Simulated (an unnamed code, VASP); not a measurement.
# Cross-check of Li2O between VASP and the unnamed code, part 2 of 2

One calculation is typed for both programs; each brings its own data sets and cutoff. How far apart do they land?

VASP 6.6.1 and the unnamed code.

So far. Step 2 (unnamed code: single point, PBEsol): The run ends at a pressure of -2.06 GPa. Step 3 (VASP: single point, PBEsol): The run ends at a pressure of -2.25 GPa.

### Step 7. The unnamed code: single point, LDA, volume scaled by 0.985

Level of this step: the unnamed code beside VASP: Kohn-Sham DFT, plane waves, LDA (unnamed code).

The same cell, functional (in two slightly different forms), mesh and smearing now go to the unnamed code, which takes its cutoff from its data sets.

The cell is a member of a volume series, scaled by 0.985 from a relaxed one, so a pressure remains.

Contents of input.yaml:

```yaml
crystal:
  lattice:
    - [0.0, 2.23114622, 2.23114622]
    - [2.23114622, 0.0, 2.23114622]
    - [2.23114622, 2.23114622, 0.0]
  atoms:
    - { symbol: O, position: [0.0, 0.0, 0.0] }
    - { symbol: Li, position: [0.75, 0.75, 0.75] }
    - { symbol: Li, position: [0.25, 0.25, 0.25] }
hamiltonian:
  xc: lda
  pseudopotentials: { kind: paw }
kpoints:
  mp_grid: { grid: [8, 8, 8] }
scf:
  occupations: { method: gaussian, width: 0.03 }
  n_extra_bands: 4
output:
  forces: true
  stress: true
  eigenvalues: true
  write_density: true
  write_potential: true
  elf: true
  volumetric_format: npy
```

The run is started by

```console
dft run input.yaml --threads 2 --pin off --max-ram 4608MiB --backend cpu --events-out ev --progress --plain --runs-dir out
```

Numbers of over 12 decimals in the logs are rounded to 6 here.

The log of the run:

```text
[...]
Crystal: 3 atoms, lattice volume = 22.213 Å³
Basis set: ecut = 420 eV, 411 PW (Γ)
Bands: 10, of which v1, the nominal top of the filled ones, is band 6 counted from 1 (5 counted from 0)
Symmetry: 48 space group operations
[...]
k-points: 29 of 512
[...]
SCF iter   1: F=—  HF=-961.942980 eV  |F-HF|=—  |Δ(HF+E_count)|=         —  Δρ=1.70e-2  dr2=5.48e-2  ethr=1.77e-3  ⟨swp⟩=4.7  Hψ=1641  notcnv=0
[...]
SCF iter   6: F=-961.917937 eV  HF=-961.917937 eV  |F-HF|=7.16e-11  |Δ(HF+E_count)|=  2.95e-10  Δρ=9.34e-7  dr2=1.13e-10  ethr=8.11e-11  ⟨swp⟩=3.8  Hψ=1233  notcnv=0
SCF 1 converged in 6 iterations: F = -961.917937 eV  dr2 = 1.13e-10
[...]
SCF converged after 6 iterations
Free energy (F): -961.917937 eV
[...]
Internal energy: -961.917937 eV  (E = F + TS)
E sigma→0 (E₀):  -961.917937 eV
Fermi energy:    5.803273 eV
[...]
--- Stress (GPa, compression-positive) ---
        2.055902       0.000000       0.000000
       -0.000000       2.055902       0.000000
        0.000000       0.000000       2.055902
  P = ⅓ Tr σ = 2.0559 GPa (20.559 kbar)
--- Band table (eV; the first three rows and the last of 29) ---
[...]
```

Elapsed: 0.54 s, on 2 threads of Arm Neoverse V1, shared host; peak memory 0.25 GiB.

The run ends at a pressure of 2.06 GPa.

### Step 8. Comparison

What differs besides the data sets and the points named for the pairs above, as far as they apply: the two LDA forms differ slightly; the cutoff is 420 eV in the unnamed code and 700 eV in VASP; VASP's log shows a relativistic correction to its local exchange, the unnamed code's none. Total energies have different zeros and are not compared.

Compared:

```tsv
quantity	unnamed code	VASP	difference
pressure (GPa)	2.06	1.54	+0.51
pressure without the unnamed code's Pulay correction (GPa)	1.28	1.54	-0.27
gap on the k mesh (eV)	4.994	4.983	+0.010
```

A gap on the mesh is an upper bound, since the band edges may lie between its points. The unnamed code's pressure holds a Pulay correction of 0.78 GPa; VASP's holds none.

### Step 9. Further runs

Further runs change the set-up of one program: the unnamed code's method, potentials or start, or VASP's data sets, cutoff or form of LDA. The table gives the unnamed code less VASP for each quantity, since a change that brings one quantity closer may part another.

```tsv
run	pressure (GPa)	gap on the k mesh (eV)
as above	0.51	0.010
The unnamed code's all-electron LAPW method	0.64	0.010
```

The further unnamed-code run took 2.2 s on 2 threads of Arm Neoverse V1, shared host.

### Step 10. VASP: single point, LDA, volume scaled by 1.015

A single point gives forces, pressure and levels at one fixed geometry, so differences don't come from the geometry; what else differs is listed under the comparison. The cell compared in this pair holds 22.89 Å³, against 22.21 Å³ for the pair before.

The input asks for a relaxation, which ended at its first step since no free force or stress exceeded the threshold; so it serves as a single point.

Contents of INCAR:

```
SYSTEM = Li2O
PREC = Accurate
ENCUT = 700
EDIFF = 1E-06
NELM = 100
ISMEAR = 0
SIGMA = 0.03
LREAL = .FALSE.
ALGO = Normal
GGA = CA
NBANDS = 12
LORBIT = 11
LWAVE = .FALSE.
LCHARG = .FALSE.
KPAR = 4
IBRION = 2
NSW = 30
ISIF = 4
EDIFFG = -0.01
```

Contents of POSCAR:

```
Li2O
1.0
    0.0000000000      2.2535713032      2.2535713032
    2.2535713032      0.0000000000      2.2535713032
    2.2535713032      2.2535713032      0.0000000000
O Li
1 2
Direct
    0.0000000000      0.0000000000      0.0000000000
    0.7500000000      0.7500000000      0.7500000000
    0.2500000000      0.2500000000      0.2500000000
```

Contents of KPOINTS:

```
Automatic mesh
0
Gamma
8 8 8
0 0 0
```

Potentials, in the order of the species: O and Li_sv (LDA family, release 64).

The run is started by

```console
mpirun -np 4 vasp_std
```

The log of the run:

```text
[... set-up lines as in an earlier step ...]
 entering main loop
       N       E                     dE             d eps       ncg     rms          rms(c)
DAV:   1     0.502587572703E+02    0.50259E+02   -0.70131E+03   696   0.130E+03
DAV:   2    -0.114907040679E+02   -0.61749E+02   -0.56757E+02   812   0.262E+02
DAV:   3    -0.174391470573E+02   -0.59484E+01   -0.58949E+01  1284   0.601E+01
DAV:   4    -0.175051596034E+02   -0.66013E-01   -0.66002E-01   816   0.805E+00
[...]
DAV:  10    -0.157580678280E+02   -0.10260E-03   -0.28438E-04   828   0.156E-01    0.384E-02
DAV:  11    -0.157580491173E+02    0.18711E-04   -0.28803E-05   780   0.635E-02    0.841E-03
DAV:  12    -0.157580488415E+02    0.27582E-06   -0.32567E-06   836   0.201E-02
   1 F= -.15758049E+02 E0= -.15758049E+02  d E =-.157580E+02
[...]
reached required accuracy - stopping structural energy minimisation
```

Hardware: 4 MPI ranks of AMD EPYC 7R43 (Zen 3), shared host.

OUTCAR, selected parts (step 10):

```text
  Total       -0.1892162     -0.1892162     -0.1892162      0.0000000      0.0000000     -0.0000000
  in kB      -13.2441782    -13.2441782    -13.2441782      0.0000000      0.0000000     -0.0000000
  external PRESSURE =     -13.2441782 kB  Pullay stress =       0.0000000 kB

 POSITION                                       TOTAL-FORCE (eV/Angst)
 -----------------------------------------------------------------------------------
      0.00000      0.00000      0.00000         0.000000      0.000000      0.000000
      3.38036      3.38036      3.38036         0.000000      0.000000      0.000000
      1.12679      1.12679      1.12679        -0.000000     -0.000000     -0.000000
 -----------------------------------------------------------------------------------
    total drift:                                0.000000      0.000000      0.000000

  FREE ENERGIE OF THE ION-ELECTRON SYSTEM (eV)
  ---------------------------------------------------
  free  energy   TOTEN  =       -15.7580488415 eV

  energy  without entropy=      -15.7580488415  energy(sigma->0) =      -15.75804884

[... 2 parts as in an earlier step ...]

[... 2 further parts left out ...]
[key lines of the parts left out:]
E-fermi :   1.8745
```

### Step 11. The unnamed code: single point, LDA, volume scaled by 1.015

The same cell, functional (in two slightly different forms), mesh and smearing now go to the unnamed code, which takes its cutoff from its data sets.

The cell is a member of a volume series, scaled by 1.015 from a relaxed one, so a pressure remains.

input.yaml, the sections that differ from step 7:

```yaml
crystal:
  lattice:
    - [0.0, 2.2535713, 2.2535713]
    - [2.2535713, 0.0, 2.2535713]
    - [2.2535713, 2.2535713, 0.0]
  atoms:
    - { symbol: O, position: [0.0, 0.0, 0.0] }
    - { symbol: Li, position: [0.75, 0.75, 0.75] }
    - { symbol: Li, position: [0.25, 0.25, 0.25] }
output:
  forces: true
  stress: true
  eigenvalues: true
# hamiltonian, kpoints, scf: as in step 7
```

The run is started by

```console
dft run input.yaml --threads 2 --pin off --max-ram 4608MiB --backend cpu --events-out ev --progress --plain --runs-dir out
```

The log of the run:

```text
[...]
Crystal: 3 atoms, lattice volume = 22.890 Å³
Basis set: ecut = 420 eV, 459 PW (Γ)
Bands: 10, of which v1, the nominal top of the filled ones, is band 6 counted from 1 (5 counted from 0)
Symmetry: 48 space group operations
[...]
k-points: 29 of 512
[...]
SCF iter   1: F=—  HF=-961.945239 eV  |F-HF|=—  |Δ(HF+E_count)|=         —  Δρ=1.67e-2  dr2=5.45e-2  ethr=1.77e-3  ⟨swp⟩=4.3  Hψ=1637  notcnv=0
[...]
SCF iter   6: F=-961.920481 eV  HF=-961.920481 eV  |F-HF|=8.19e-11  |Δ(HF+E_count)|=  1.14e-13  Δρ=9.61e-7  dr2=1.24e-10  ethr=8.69e-11  ⟨swp⟩=1.9  Hψ=844  notcnv=0
SCF 1 converged in 6 iterations: F = -961.920481 eV  dr2 = 1.24e-10
[...]
SCF converged after 6 iterations
Free energy (F): -961.920481 eV
[...]
Internal energy: -961.920481 eV  (E = F + TS)
E sigma→0 (E₀):  -961.920481 eV
Fermi energy:    5.549746 eV
[...]
--- Stress (GPa, compression-positive) ---
       -0.824452       0.000000      -0.000000
        0.000000      -0.824452       0.000000
        0.000000      -0.000000      -0.824452
  P = ⅓ Tr σ = -0.8245 GPa (-8.245 kbar)
--- Band table (eV; the first three rows and the last of 29) ---
[...]
```

Run time: 0.45 s. Hardware: 2 threads; peak memory 0.25 GiB.

The run ends at a pressure of -0.82 GPa.

### Step 12. Comparison

The two programs side by side:

```tsv
quantity	unnamed code	VASP	difference
pressure (GPa)	-0.82	-1.32	+0.50
pressure without the unnamed code's Pulay correction (GPa)	-1.58	-1.32	-0.25
gap on the k mesh (eV)	4.943	4.931	+0.012
```

A gap on the mesh is an upper bound, since the band edges may lie between its points. The unnamed code's pressure holds a Pulay correction of 0.75 GPa; VASP's holds none.

### Step 13. Further runs

Further runs change the set-up of one program: the unnamed code's method, potentials or start, or VASP's data sets, cutoff or form of LDA. The table gives the unnamed code less VASP for each quantity, since a change that brings one quantity closer may part another.

```tsv
run	pressure (GPa)	gap on the k mesh (eV)
as above	0.50	0.012
The unnamed code's all-electron LAPW method	0.61	0.010
```

The further unnamed-code run took 2.2 s on 2 threads of Arm Neoverse V1, shared host.

### Step 14. Summary of results

| Property | Result |
| --- | --- |
| difference in gap on the k mesh (single point, PBEsol) | 0.013 eV |
| difference in gap on the k mesh (single point, LDA, volume scaled by 0.985) | 0.010 eV |
| difference in pressure (single point, LDA, volume scaled by 0.985) | 0.51 GPa |
| difference in gap on the k mesh (single point, LDA, volume scaled by 1.015) | 0.012 eV |

What this shows: The difference in pressure is 0.51 GPa (single point, LDA, volume scaled by 0.985), within the 1 GPa picked in this series as the mark of a large difference. Single point, PBEsol, the unnamed code's all-electron LAPW method: the difference in pressure goes from 0.19 to 0.074 GPa. Single point, LDA, volume scaled by 0.985, the unnamed code's all-electron LAPW method: the difference in pressure goes from 0.51 to 0.64 GPa. For single point, LDA, volume scaled by 1.015, no further run moves any of the tabulated differences by more than a quarter of its size. 2 further runs of this series are not shown here. How closely two codes agree says nothing of how well the functional describes the real material.

[Lines on the potential files, build, host, timing and source positions are cut from VASP's logs without a mark.]

[Logs are printed without paths, hosts, clocks, repeated set-up lines and the standing remarks that a program may print on its own settings, such as how far it seeks lower states.]

[Hosts, paths, dates, database ids (printed as entryN), source tags and the programs' standing remarks are cut or masked in the printed files.]
